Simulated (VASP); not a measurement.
# TaBeB (P-6m2) in VASP: a series of runs, part 2 of 2

VASP 6.6.1.

## (4) Single point, r2SCAN (biaxial strain in the a-b plane: -4.5 %, then relaxed in part)

File POSCAR:

```
TaBeB
1.0
    3.1003176449      0.0000000000      0.0000000000
   -1.5501588225      2.6849538403      0.0000000000
    0.0000000000      0.0000000000      3.3154851110
Ta Be B
1 1 1
Direct
    0.3333333333      0.6666666667      0.0000000000
    0.6666666667      0.3333333333      0.5000000000
    0.0000000000      0.0000000000      0.5000000000
```

File INCAR.step1:

```
SYSTEM = TaBeB
ALGO     = Normal         ! electronic algorithm
EDIFF    = 1E-4           ! SCF threshold, eV
ENCUT    = 520            ! plane-wave cutoff, eV
GGA      = PE             ! functional
ISMEAR   = 0              ! smearing method
LASPH    = .True.         ! aspherical terms in the spheres
LCHARG   = .False.        ! write CHGCAR
LREAL    = .False.        ! projectors in reciprocal space
LWAVE    = .True.         ! write WAVECAR
NBANDS   = 15             ! bands
NELM     = 80             ! most SCF steps
PREC     = Accurate       ! precision mode
SIGMA    = 0.1            ! smearing width, eV
```

File INCAR.step2:

```
SYSTEM = TaBeB
ALGO     = Normal         ! electronic algorithm
EDIFF    = 1E-6           ! SCF threshold, eV
ENCUT    = 520            ! plane-wave cutoff, eV
ISIF     = 2              ! what is computed and relaxed
ISMEAR   = 0              ! smearing method
ISTART   = 1            
LASPH    = .True.         ! aspherical terms in the spheres
LCHARG   = .False.        ! write CHGCAR
LMIXTAU  = .True.       
LREAL    = .False.        ! projectors in reciprocal space
LWAVE    = .False.        ! write WAVECAR
METAGGA  = R2SCAN         ! meta-GGA
NBANDS   = 15             ! bands
NELM     = 80             ! most SCF steps
PREC     = Accurate       ! precision mode
SIGMA    = 0.1            ! smearing width, eV
```

File KPOINTS:

```
k-points
0
Gamma
  15 15 14
  0 0 0
```

Potentials or basis: VASP PAW PBE potentials, release 64 (Ta_pv, Be, B).

Run with:

```console
$ cat potpaw_PBE.64/Ta_pv/POTCAR potpaw_PBE.64/Be/POTCAR potpaw_PBE.64/B/POTCAR > POTCAR
$ cp INCAR.step1 INCAR
$ mpirun -np 1 vasp_std > vasp.out
$ cp INCAR.step2 INCAR
$ mpirun -np 1 vasp_std > vasp.out
```

OUTCAR:

```text
SYSTEM = TaBeB
   EDIFF = 1E-6
   ENCUT = 520
   ISIF = 2
   ISMEAR = 0
   ISTART = 1
   LASPH = .True.
   LREAL = .False.
   METAGGA = R2SCAN
   NELM = 80
   PREC = Accurate

 ion  position               nearest neighbor table
   1  0.333  0.667  0.000-   2 2.44   2 2.44   2 2.44   2 2.44   3 2.44   3 2.44   3 2.44   3 2.44
                             3 2.44   3 2.44   2 2.44   2 2.44
   2  0.667  0.333  0.500-   3 1.79   3 1.79   3 1.79   1 2.44   1 2.44   1 2.44   1 2.44   1 2.44
                             1 2.44
   3  0.000  0.000  0.500-   2 1.79   2 1.79   2 1.79   1 2.44   1 2.44   1 2.44   1 2.44   1 2.44
                             1 2.44

  LATTYP: Found a hexagonal cell.
 ALAT       =     3.1003176449
 C/A-ratio  =     1.0694017487

  Lattice vectors:

 A1 = (   3.1003176449,   0.0000000000,   0.0000000000)
 A2 = (  -1.5501588225,   2.6849538403,   0.0000000000)
 A3 = (   0.0000000000,   0.0000000000,   3.3154851110)

Analysis of symmetry for initial positions (statically):
=====================================================================
 Subroutine PRICEL returns:
 Original cell was already a primitive cell.

 Routine SETGRP: Setting up the symmetry group for a
 hexagonal supercell.

 Subroutine GETGRP returns: Found 12 space group operations
 (whereof 12 operations were pure point group operations)
 out of a pool of 24 trial point group operations.

The static configuration has the point symmetry D_3h.

Analysis of symmetry for dynamics (positions and initial velocities):
=====================================================================
 Subroutine PRICEL returns:
 Original cell was already a primitive cell.

 Routine SETGRP: Setting up the symmetry group for a
 hexagonal supercell.

 Subroutine GETGRP returns: Found 12 space group operations
 (whereof 12 operations were pure point group operations)
 out of a pool of 24 trial point group operations.

The dynamic configuration has the point symmetry D_3h.

 Subroutine INISYM returns: Found 12 space group operations
 (whereof 12 operations are pure point group operations),
 and found     1 'primitive' translations

----------------------------------------------------------------------------------------

                                     Primitive cell

  volume of cell :      27.5988

  direct lattice vectors                    reciprocal lattice vectors
     3.100317645  0.000000000  0.000000000     0.322547595  0.186222941  0.000000000
    -1.550158823  2.684953840  0.000000000     0.000000000  0.372445882  0.000000000
     0.000000000  0.000000000  3.315485111     0.000000000  0.000000000  0.301614987

  length of vectors
     3.100317645  3.100317645  3.315485111     0.372445882  0.372445882  0.301614987

  position of ions in fractional coordinates (direct lattice)
     0.333333333  0.666666667  0.000000000
     0.666666667  0.333333333  0.500000000
     0.000000000  0.000000000  0.500000000

  ion indices of the primitive-cell ions
   primitive index   ion index
                 1           1
                 2           2
[... 52 lines left out ...]
  0.333333  0.200000  0.000000     12.000000
  0.400000  0.200000  0.000000      6.000000
 [... further k-points ...]
   k-points           NKPTS =    216   k-points in BZ     NKDIM =    216   number of bands    NBANDS=     15
   number of dos      NEDOS =    301   number of ions     NIONS =      3
   total plane-waves  NPLWV =  16128
   dimension x,y,z NGX =    24 NGY =   24 NGZ =   28
   dimension x,y,z NGXF=    48 NGYF=   48 NGZF=   56
   ions per type =               1   1   1
   NGX,Y,Z   is equivalent  to a cutoff of  12.87, 12.87, 14.04 a.u.
   NGXF,Y,Z  is equivalent  to a cutoff of  25.74, 25.74, 28.08 a.u.
 SYSTEM =  TaBeB
   PREC   = accura    normal or accurate (medium, high low for compatibility)
   ISTART =      1    job   : 0-new  1-cont  2-samecut
   ICHARG =      0    charge: 1-file 2-atom 10-const
   ISPIN  =      1    spin polarized calculation?
   LNONCOLLINEAR =      F non collinear calculations
   LSORBIT =      F    spin-orbit coupling
   LASPH  =      T    aspherical Exc in radial PAW
   ENCUT  =  520.0 eV  38.22 Ry    6.18 a.u.   5.76  5.76  6.16*2*pi/ulx,y,z
   NELM   =     80;   NELMIN=  2; NELMDL=  0     # of ELM steps
   EDIFF  = 0.1E-05   stopping-criterion for ELM
   LREAL  =      F    real-space projection
   EDIFFG = 0.1E-04   stopping-criterion for IOM
   NSW    =      0    number of steps for IOM
   IBRION =     -1    ionic relax: 0-MD 1-quasi-New 2-CG
   NFREE  =      0    steps in history (QN), initial steepest desc. (CG)
   ISIF   =      2    stress and relaxation
   ISYM   =      2    0-nonsym 1-usesym 2-fastsym
   POTIM  = 0.5000    time-step for ionic-motion
   TEBEG  =    0.0;   TEEND  =   0.0 temperature during run
   PSTRESS=    0.0 pullay stress
   NELECT =      16.0000    total number of electrons
   NUPDOWN=      -1.0000    fix difference up-down
   EMIN   =  10.00;   EMAX   =-10.00  energy-range for DOS
   EFERMI =   0.00;   METHOD = LEGACY
   ISMEAR =     0;   SIGMA  =   0.10  broadening in eV -4-tet -1-fermi 0-gaus
   EFERMI_NEDOS =   21; number of points for ismear=-14 and -15
   IALGO  =     38    algorithm
   IMIX   =      4    mixing-type and parameters
     AMIX     =   0.40;   BMIX     =  1.00
     AMIX_MAG =   1.60;   BMIX_MAG =  1.00
  volume/ion in A,a.u.               =       9.20        62.08
  Fermi-wavevector in a.u.,A,eV,Ry     =   1.365059  2.579588 25.352911  1.863386
  Thomas-Fermi vector in A             =   2.491321
   LORBIT       =      0    0 simple, 1 ext, 2 COOP (PROOUT), +10 PAW based schemes
   METAGGA = R2SCAN    functional components
   LHFCALC =     F    Hartree Fock is set to
   AEXX    =    0.0000 exact exchange contribution
   IVDW    =     0    specifies the selected vdW correction
   LEPSILON=     F    determine dielectric tensor
   LRPA    =     F    only Hartree local field effects (RPA)
 non-spin polarized calculation
 Gauss-broadening in eV      SIGMA  =   0.10
  energy-cutoff  :      520.00
  volume of cell :       27.60
 maximum number of plane-waves:       760
 NGX is ok and might be reduce to    24
   NGX = 11   NGY = 11   NGZ = 13

 number of electron      16.0000000 magnetization

 Free energy of the ion-electron system (eV)
  ---------------------------------------------------
  ext. energy  EPLUGINS =         0.00000000
  ---------------------------------------------------
  free energy    TOTEN  =       -62.15978819 eV

  energy without entropy =      -62.15865693  energy(sigma->0) =      -62.15922256

 E-fermi :   7.8134     XC(G=0): -13.9435

 val. band max:        7.7825145798   @ k =   0.3333   0.2000   0.0000
 cond. band min:       7.8265077641   @ k =   0.0667   0.0000   0.2857
 fundamental gap:      0.0439931843
 Fermi energy:         7.8134180359

 k-point     1 :       0.0000    0.0000    0.0000
  band No.  band energies     occupation
      1     -27.8729      2.00000
      2     -27.5104      2.00000
      3     -27.5104      2.00000
      4      -5.3106      2.00000
      5       4.2285      2.00000
      6       5.2382      2.00000
      7       5.2382      2.00000
      8       6.4756      2.00000
      9      10.8437      0.00000
     10      10.8437      0.00000
     11      13.2092      0.00000
     12      13.2093      0.00000
     13      15.1979      0.00000
     14      15.7749      0.00000
[... 401 lines left out ...]
      2     -27.7997      2.00000
      3     -27.7615      2.00000
      4      -1.1740      2.00000
      5       0.6484      2.00000
      6       2.9063      2.00000
      7       4.4680      2.00000
      8       7.1987      2.00000
      9       7.8303      0.81098
     10      10.7073      0.00000
     11      12.1217      0.00000
     12      15.8206      0.00000
     13      18.1204      0.00000
     14      19.0813      0.00000
     15      19.8248      0.00000

 [... further k-points ...]

------------------------ aborting loop because EDIFF is reached ----------------------------------------

  FORCE on cell =-STRESS in cart. coord.  units (eV):
  Direction    XX          YY          ZZ          XY          YZ          ZX
  --------------------------------------------------------------------------------------
  -------------------------------------------------------------------------------------
  Total        5.6165058      5.6165058      0.1460269     -0.0000000      0.0000000      0.0000000
  in kB      326.0518698    326.0518698      8.4772186     -0.0000000      0.0000000      0.0000000
  external PRESSURE =     220.1936527 kB  Pullay stress =       0.0000000 kB

 VOLUME and BASIS-vectors are now :
 -----------------------------------------------------------------------------
  energy-cutoff  :      520.00
  volume of cell :       27.60
      direct lattice vectors                 reciprocal lattice vectors
     3.100317645  0.000000000  0.000000000     0.322547595  0.186222941  0.000000000
    -1.550158823  2.684953840  0.000000000     0.000000000  0.372445882  0.000000000
     0.000000000  0.000000000  3.315485111     0.000000000  0.000000000  0.301614987

 POSITION                                       TOTAL-FORCE (eV/Angst)
 -----------------------------------------------------------------------------------
     -0.00000      1.78997      0.00000         0.000000     -0.000000      0.000000
      1.55016      0.89498      1.65774         0.000000     -0.000000      0.000000
      0.00000      0.00000      1.65774        -0.000000      0.000000      0.000000
 -----------------------------------------------------------------------------------
    total drift:                                0.000001     -0.000000     -0.000000

  FREE ENERGIE OF THE ION-ELECTRON SYSTEM (eV)
  ---------------------------------------------------
  free  energy   TOTEN  =       -62.1597881894 eV

  energy  without entropy=      -62.1586569299  energy(sigma->0) =      -62.15922256
```

Wall time 1.8 min (1 thread of Intel Xeon 6975P-C (Granite Rapids), shared host); peak memory 0.23 GiB.

What came out:

```yaml
Free_energy: -62.1598 eV
Pressure: 22.0 GPa
Band_gap_on_the_k_mesh: zero (band 8 reaches 8.46 eV, above the bottom of band 9 at 7.78 eV)
```

Stress tensor (GPa, compression positive):
```
32.61  0.00  0.00
 0.00 32.61  0.00
 0.00  0.00  0.85
```

Caveat: the cell differs from its parent crystal (biaxial strain in the a-b plane: -4.5 %, then relaxed in part); the PAW data sets were made with another functional, which shifts forces and pressure a little; spin-orbit coupling is left out, which moves the levels of the heavy elements.

## (5) The runs side by side

| cell | gap on the mesh (eV) | pressure (GPa) |
| --- | --- | --- |
| a = 3.392, b = 3.392, c = 3.157 Å, angles 90.0, 90.0, 120.0°, 3 atoms | none | -12.6 |
| a = 3.392, b = 3.392, c = 3.173 Å, angles 90.0, 90.0, 120.0°, 3 atoms | none | -13.7 |
| a = 3.100, b = 3.100, c = 3.315 Å, angles 90.0, 90.0, 120.0°, 3 atoms | none | 22.0 |

Alike in all rows: task single point; level r2SCAN; potentials or basis VASP PAW PBE potentials, release 64 (Ta_pv, Be, B); no spin polarisation; k mesh 15 × 15 × 14; cutoff (eV) 520; smearing gaussian 0.1 eV.

Caveats: the PAW data sets were made with another functional, which shifts forces and pressure a little; spin-orbit coupling is left out, which moves the levels of the heavy elements.

Total energies depend on the potentials used, so only differences within one code and one set of settings carry meaning.
